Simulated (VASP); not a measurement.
# MnPt2 (P-3m1) in VASP: reference runs, part 2 of 2

VASP 6.6.1. The steps go on from the part before.

### 3 Single point, PBE, collinear spin, ferromagnetic start (atoms moved at random, drawn with an rms of 0.05 Å)

Contents of INCAR:

```
SYSTEM = MnPt2
  PREC = Accurate
  ENCUT = 520
  EDIFF = 1E-7
  ISMEAR = -1
  SIGMA = 0.05
  LREAL = .FALSE.
  LASPH = .TRUE.
  NELM = 100
  ALGO = Normal
  ISIF = 2
  LWAVE = .FALSE.
  LCHARG = .TRUE.
  ISPIN = 2
  MAGMOM = 0 0 4
  LORBIT = 11
  LMAXMIX = 4
  GGA = PE
  LELF = .TRUE.
  LVHAR = .TRUE.
  NBANDS = 28
```

Contents of KPOINTS:

```
regular mesh
0
G
  11 11 4
  0 0 0
```

Contents of POSCAR:

```
MnPt2
1.0
    2.8584044518      0.0000000000      0.0000000000
   -1.4292022259      2.4754508696      0.0000000000
    0.0000000000      0.0000000000      6.5325040000
Pt Mn
2 1
Direct
    0.6685090000      0.3498850000      0.3152190000
    0.3449330000      0.6679780000      0.6807050000
   -0.0308400000     -0.0276150000     -0.0058460000
```

Potentials or basis: VASP PAW PBE potentials, release 64 (Pt, Mn_pv).

Started as:

```
$ cat potpaw_PBE.64/Pt/POTCAR potpaw_PBE.64/Mn_pv/POTCAR > POTCAR
$ mpirun -np 1 vasp_std > vasp.out
```

OUTCAR:

```text
SYSTEM = MnPt2
   PREC = Accurate
   ENCUT = 520
   EDIFF = 1E-7
   ISMEAR = -1
   LREAL = .FALSE.
   LASPH = .TRUE.
   NELM = 100
   ISIF = 2
   ISPIN = 2
   LORBIT = 11
   GGA = PE

 ion  position               nearest neighbor table
   1  0.669  0.350  0.315-   3 2.60   3 2.69   3 2.72   2 2.87   2 2.92   2 2.92
   2  0.345  0.668  0.681-   3 2.57   3 2.65   3 2.68   1 2.87   1 2.92   1 2.92
   3  0.969  0.972  0.994-   2 2.57   1 2.60   2 2.65   2 2.68   1 2.69   1 2.72

  LATTYP: Found a hexagonal cell.
 ALAT       =     2.8584044518
 C/A-ratio  =     2.2853672775

  Lattice vectors:

 A1 = (   2.8584044518,   0.0000000000,   0.0000000000)
 A2 = (  -1.4292022259,   2.4754508696,   0.0000000000)
 A3 = (   0.0000000000,   0.0000000000,   6.5325040000)

Analysis of symmetry for initial positions (statically):
=====================================================================
 Subroutine PRICEL returns:
 Original cell was already a primitive cell.

 Routine SETGRP: Setting up the symmetry group for a
 hexagonal supercell.

 Subroutine GETGRP returns: Found  1 space group operations
 (whereof  1 operations were pure point group operations)
 out of a pool of 24 trial point group operations.

The static configuration has the point symmetry C_1 .

Analysis of symmetry for dynamics (positions and initial velocities):
=====================================================================
 Subroutine PRICEL returns:
 Original cell was already a primitive cell.

 Routine SETGRP: Setting up the symmetry group for a
 hexagonal supercell.

 Subroutine GETGRP returns: Found  1 space group operations
 (whereof  1 operations were pure point group operations)
 out of a pool of 24 trial point group operations.

The dynamic configuration has the point symmetry C_1 .

Analysis of structural, dynamic, and magnetic symmetry:
=====================================================================
 Subroutine PRICEL returns:
 Original cell was already a primitive cell.

[... 154 lines left out ...]
  free energy    TOTEN  =       -21.77629951 eV

  energy without entropy =      -21.75786134  energy(sigma->0) =      -21.76708042

 E-fermi :   9.5467     XC(G=0): -12.8421

 val. band max:        9.5454733041   @ k =   0.3636  -0.4545  -0.2500
 cond. band min:       9.5469323626   @ k =  -0.0909   0.2727   0.0000
 fundamental gap:      0.0014590585
 Fermi energy:         9.5467237646

 spin component 1

 k-point     1 :       0.0000    0.0000    0.0000
  band No.  band energies     occupation
      1     -40.2386      1.00000
      2     -40.2319      1.00000
      3     -40.2268      1.00000
      4       0.2429      1.00000
      5       2.5716      1.00000
      6       3.7121      1.00000
[... 733 lines left out ...]
     27      24.2199      0.00000
     28      25.4743      0.00000

 [... further k-points ...]

 spin component 2

 k-point     1 :       0.0000    0.0000    0.0000
  band No.  band energies     occupation
      1     -36.2595      1.00000
      2     -36.1694      1.00000
      3     -36.1634      1.00000
      4       0.4850      1.00000
      5       2.7114      1.00000
      6       4.5027      1.00000
[... 733 lines left out ...]
     27      24.6649      0.00000
     28      25.8298      0.00000

 [... further k-points ...]

------------------------ aborting loop because EDIFF is reached ----------------------------------------

  FORCE on cell =-STRESS in cart. coord.  units (eV):
  Direction    XX          YY          ZZ          XY          YZ          ZX
  --------------------------------------------------------------------------------------
  -------------------------------------------------------------------------------------
  Total       -0.4455383     -0.4407827      0.4962472      0.0590211     -0.0115566      0.1054616
  in kB      -15.4432238    -15.2783851     17.2008928      2.0457874     -0.4005739      3.6555036
  external PRESSURE =      -4.5069054 kB  Pullay stress =       0.0000000 kB

 VOLUME and BASIS-vectors are now :
 -----------------------------------------------------------------------------
  energy-cutoff  :      520.00
  volume of cell :       46.22
      direct lattice vectors                 reciprocal lattice vectors
     2.858404452  0.000000000  0.000000000     0.349845523  0.201983407  0.000000000
    -1.429202226  2.475450870  0.000000000     0.000000000  0.403966814  0.000000000
     0.000000000  0.000000000  6.532504000     0.000000000  0.000000000  0.153080656

 POSITION                                       TOTAL-FORCE (eV/Angst)
 -----------------------------------------------------------------------------------
      1.41081      0.86612      2.05917        -0.005263     -0.165045     -0.188584
      0.03128      1.65355      4.44671        -0.155393     -0.087396     -0.128226
      1.38052      2.40709      6.49431         0.160656      0.252441      0.316809
 -----------------------------------------------------------------------------------
    total drift:                                0.000014     -0.000036      0.000254

  FREE ENERGIE OF THE ION-ELECTRON SYSTEM (eV)
  ---------------------------------------------------
  free  energy   TOTEN  =       -21.7762995106 eV

  energy  without entropy=      -21.7578613378  energy(sigma->0) =      -21.76708042

 total charge

# of ion       s       p       d       tot
------------------------------------------
    1        0.646   0.528   8.044   9.218
    2        0.653   0.538   8.055   9.245
    3        0.319   6.264   4.965  11.548
--------------------------------------------------
tot          1.617   7.330  21.064  30.011

 magnetization (x)

# of ion       s       p       d       tot
------------------------------------------
    1       -0.018  -0.004   0.326   0.304
    2       -0.017  -0.003   0.332   0.312
    3        0.018   0.025   3.729   3.772
--------------------------------------------------
tot         -0.018   0.018   4.387   4.387
```

stdout:

```text
POSCAR found type information on POSCAR PtMn
 POSCAR found :  2 types and       3 ions
 scaLAPACK will be used
 LDA part: xc-table for (Slater+PW92), standard interpolation
 POSCAR, INCAR and KPOINTS ok, starting setup
 FFT: planning ... GRIDC
 FFT: planning ... GRID_SOFT
 FFT: planning ... GRID
 WAVECAR not read
 entering main loop
```

Wall time 14 min (1 thread of AMD EPYC 7R13 (Zen 3), shared host); peak memory 0.52 GiB.

Results:

* Free energy: -21.7763 eV
* Pressure: -0.5 GPa
* Largest force: 0.436 eV/Å
* Band gap on the k mesh: none (metal or under the smearing width)
* Net moment: 4.57 μB per cell
* Site moments: Pt +0.30, +0.31; Mn +3.77 μB
* Valence electrons inside the program's atomic spheres: Pt 9.22, 9.24; Mn 11.55

Forces in eV/Å, atoms in the order of the input:
```
Pt  -0.005 -0.165 -0.189
Pt  -0.155 -0.087 -0.128
Mn   0.161  0.252  0.317
```

Spin-orbit coupling is left out, which matters for the levels of Pt.
